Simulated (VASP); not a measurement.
# What goes wrong when the gap of LaBiS2O is computed with a bad input, part 2 of 2

Some runs for the gap of LaBiS2O get a fault in the input on purpose. Which of them show, and how? The starting structure is a cell with measured lattice constants from the literature and the atomic positions of a computed structure of the Materials Project. The atoms were first relaxed with LDA in that cell, in a run that isn't shown, and the relaxed structure is the one below.

VASP 6.6.1.

Results so far: reference 0.827 eV; a cutoff far too low 0.806 eV.

### Step 5. Bands with a hybrid's name typed into the meta-GGA tag

Level of this step: the functional as typed; plane waves and PAW (Bi_d, La, S, O) (VASP).

A slip made on purpose: a hybrid's name typed into the meta-GGA tag. Against step 2 the input has METAGGA = HSE06 and no GGA (also changed: NELM).

File INCAR:

```
SYSTEM = LaBiS2O
PREC = Accurate
ENCUT = 460
EDIFF = 1E-06
NELM = 60
ISMEAR = 0
SIGMA = 0.03
LREAL = .FALSE.
ALGO = Normal
NBANDS = 68
LASPH = .TRUE.
LORBIT = 11
LWAVE = .FALSE.
LCHARG = .FALSE.
KPAR = 8
NCORE = 2
METAGGA = HSE06
```

File POSCAR:

```
LaBiS2O
1.0
    4.0646000000      0.0000000000      0.0000000000
    0.0000000000      4.0646000000      0.0000000000
    0.0000000000      0.0000000000     13.8614000000
Bi La S O
2 2 4 2
Direct
    0.5000000000      0.0000000000      0.1314327886
    0.0000000000      0.5000000000      0.8685672114
    0.0000000000      0.5000000000      0.4126418739
    0.5000000000      0.0000000000      0.5873581261
    0.5000000000      0.0000000000      0.3115565074
    0.0000000000      0.5000000000      0.6884434926
    0.0000000000      0.5000000000      0.1096935560
    0.5000000000      0.0000000000      0.8903064440
    0.5000000000      0.5000000000      0.5000000000
    0.0000000000      0.0000000000      0.5000000000
```

File KPOINTS:

```
Automatic mesh
0
Gamma
6 6 2
0 0 0
```

File KPOINTS_OPT:

```
Line mode
8
Line-mode
Reciprocal
  0.00000000   0.00000000   0.00000000 GAMMA
  0.00000000   0.50000000   0.00000000 X

  0.00000000   0.50000000   0.00000000 X
  0.50000000   0.50000000   0.00000000 M

  0.50000000   0.50000000   0.00000000 M
  0.00000000   0.00000000   0.00000000 GAMMA

  0.00000000   0.00000000   0.00000000 GAMMA
  0.00000000   0.00000000   0.50000000 Z

  0.00000000   0.00000000   0.50000000 Z
  0.00000000   0.50000000   0.50000000 R

  0.00000000   0.50000000   0.50000000 R
  0.50000000   0.50000000   0.50000000 A

  0.50000000   0.50000000   0.50000000 A
  0.00000000   0.00000000   0.50000000 Z

  0.00000000   0.50000000   0.00000000 X
  0.00000000   0.50000000   0.50000000 R

  0.50000000   0.50000000   0.00000000 M
  0.50000000   0.50000000   0.50000000 A
```

PAW data sets: Bi_d, La, S and O (LDA family, release 64).

Command:

```sh
$ mpirun -np 16 vasp_std
```

What it wrote:

```text
[banner, memory and clock lines left out]
[...]
|                                                                             |
|     EEEEEEE  RRRRRR   RRRRRR   OOOOOOO  RRRRRR      ###     ###     ###     |
|     E        R     R  R     R  O     O  R     R     ###     ###     ###     |
|     E        R     R  R     R  O     O  R     R     ###     ###     ###     |
|     EEEEE    RRRRRR   RRRRRR   O     O  RRRRRR       #       #       #      |
|     E        R   R    R   R    O     O  R   R                               |
|     E        R    R   R    R   O     O  R    R      ###     ###     ###     |
|     EEEEEEE  R     R  R     R  OOOOOOO  R     R     ###     ###     ###     |
|                                                                             |
|     Error: One of the selected functionals does not exist.                  |
|                                                                             |
|       ---->  I REFUSE TO CONTINUE WITH THIS SICK JOB ... BYE!!! <----       |
|                                                                             |

1
1
1
1
1
1
1
1
1
1
1
1
1
1
1
1

[... 1 part as in an earlier step ...]
```

The job ended after 7 s (16 MPI ranks of Intel Xeon Platinum 8488C (Sapphire Rapids), shared host).

VASP stopped with this message: “Error: One of the selected functionals does not exist”.

### Step 6. Bands with no empty bands

A slip made on purpose: no empty bands. Against step 2 the input has NBANDS = 44 and no band path (also changed: NELM).

Edit INCAR of step 5 so:

```diff
@@ -9,3 +9,4 @@
 ALGO = Normal
-NBANDS = 68
+GGA = CA
+NBANDS = 44
 LASPH = .TRUE.
@@ -16,2 +17 @@
 NCORE = 2
-METAGGA = HSE06
```

POSCAR is that of step 5.

KPOINTS is that of step 5.

Command:

```sh
$ mpirun -np 16 vasp_std
```

What it wrote:

```text
[... set-up lines as in an earlier step ...]
 entering main loop
       N       E                     dE             d eps       ncg     rms          rms(c)
DAV:   1     0.113320279416E+04    0.11332E+04   -0.35820E+04  1768   0.246E+03
DAV:   2     0.293314384550E+03   -0.83989E+03   -0.83989E+03  1960   0.595E+02
DAV:   3     0.587670281249E+01   -0.28744E+03   -0.28744E+03  2760   0.315E+02
DAV:   4    -0.602303253696E+02   -0.66107E+02   -0.66107E+02  3176   0.138E+02
[...]
DAV:  19    -0.683830287721E+02   -0.22704E-05   -0.33364E-05  1208   0.173E-02    0.592E-03
DAV:  20    -0.683830292496E+02   -0.47755E-06   -0.11937E-05  1444   0.122E-02    0.174E-03
DAV:  21    -0.683830295712E+02   -0.32158E-06   -0.32578E-06   904   0.104E-02
 -----------------------------------------------------------------------------
|                                                                             |
|           W    W    AA    RRRRR   N    N  II  N    N   GGGG   !!!           |
|           W    W   A  A   R    R  NN   N  II  NN   N  G    G  !!!           |
|           W    W  A    A  R    R  N N  N  II  N N  N  G       !!!           |
|           W WW W  AAAAAA  RRRRR   N  N N  II  N  N N  G  GGG   !            |
|           WW  WW  A    A  R   R   N   NN  II  N   NN  G    G                |
|           W    W  A    A  R    R  N    N  II  N    N   GGGG   !!!           |
|                                                                             |
|     Your highest band is occupied at some k-points! Unless you are          |
|     performing a calculation for an insulator or semiconductor, without     |
|     unoccupied bands, you have included TOO FEW BANDS!! Please increase     |
|     the parameter NBANDS in file INCAR to ensure that the highest band      |
|     is unoccupied at all k-points. It is always recommended to include      |
|     a few unoccupied bands to accelerate the convergence of                 |
|     molecular-dynamics runs (even for insulators or semiconductors),        |
|     since the presence of unoccupied bands improves wavefunction            |
|     prediction and helps to suppress 'band-crossings'.                      |
|                                                                             |
 -----------------------------------------------------------------------------

   1 F= -.68383030E+02 E0= -.68383030E+02  d E =-.337784E-21
```

The job ended after 49 s (16 MPI ranks; peak memory 4.1 GiB).

OUTCAR, selected parts (step 6):

```text
  Total       -6.6893277     -6.6893277     -3.4367907      0.0000000      0.0000000     -0.0000000
  in kB      -46.8004824    -46.8004824    -24.0447874      0.0000000      0.0000000     -0.0000000
  external PRESSURE =     -39.2152507 kB  Pullay stress =       0.0000000 kB

 POSITION                                       TOTAL-FORCE (eV/Angst)
 -----------------------------------------------------------------------------------
      2.03230      0.00000      1.82184        -0.000000     -0.000000      0.013106
      0.00000      2.03230     12.03956         0.000000      0.000000     -0.013106
      0.00000      2.03230      5.71979        -0.000000      0.000000     -0.019187
      2.03230      0.00000      8.14161        -0.000000      0.000000      0.019187
      2.03230      0.00000      4.31861        -0.000000      0.000000      0.015061
      0.00000      2.03230      9.54279         0.000000      0.000000     -0.015061
      0.00000      2.03230      1.52051         0.000000      0.000000     -0.012743
      2.03230      0.00000     12.34089        -0.000000      0.000000      0.012743
      2.03230      2.03230      6.93070        -0.000000     -0.000000      0.000000
      0.00000      0.00000      6.93070        -0.000000      0.000000      0.000000
 -----------------------------------------------------------------------------------
    total drift:                                0.000000     -0.000000      0.000000

  FREE ENERGIE OF THE ION-ELECTRON SYSTEM (eV)
  ---------------------------------------------------
  free  energy   TOTEN  =       -68.3830295712 eV

  energy  without entropy=      -68.3830295712  energy(sigma->0) =      -68.38302957

[... 1 part as in an earlier step ...]

[... 2 further parts left out ...]
[key lines of the parts left out:]
E-fermi :   5.2193
```

The run converges, yet it holds no empty band, so no gap can be read from it.

### Step 7. All runs side by side

| run | ended | gap (eV) | change (eV) | core minutes |
| --- | --- | --- | --- | --- |
| reference | converged | 0.827 | - | 46.7 |
| a fixed density without a density file | stopped by VASP | - | - | 2.35 |
| a cutoff far too low | converged | 0.806 | -0.022 | 11.2 |
| a hybrid's name typed into the meta-GGA tag | stopped by VASP | - | - | 1.87 |
| no empty bands | converged | - | - | 13.1 |

Core minutes are wall time times ranks of the run shown, on a shared host.

### Step 8. Outcome

```yaml
reference_gap: 0.827 eV
gap_with_a_cutoff_far_too_low: 0.806 eV
run_with_a_fixed_density_without_a_density_file: stopped by VASP
run_with_a_hybrid_s_name_typed_into_the_meta_gga_tag: stopped by VASP
run_with_no_empty_bands: converged
```

VASP stopped by itself in the runs with a fixed density without a density file and a hybrid's name typed into the meta-GGA tag. The run without empty bands converged, and still can't show a gap. Finished, but with signs in the output that stand out against the reference: a cutoff far too low, with the gap changed by -0.02 eV (signs: a stress of up to 64.0 GPa and forces of up to 0.14 eV/Å). Further runs on this material are not shown.

[Lines on the potential files, build, host, timing and source positions are cut from VASP's logs without a mark.]

[Logs are printed without paths, hosts, clocks, repeated set-up lines and the standing remarks that a program may print on its own settings, such as how far it seeks lower states.]

[Hosts, paths, dates, database ids (printed as entryN), source tags and the programs' standing remarks are cut or masked in the printed files.]
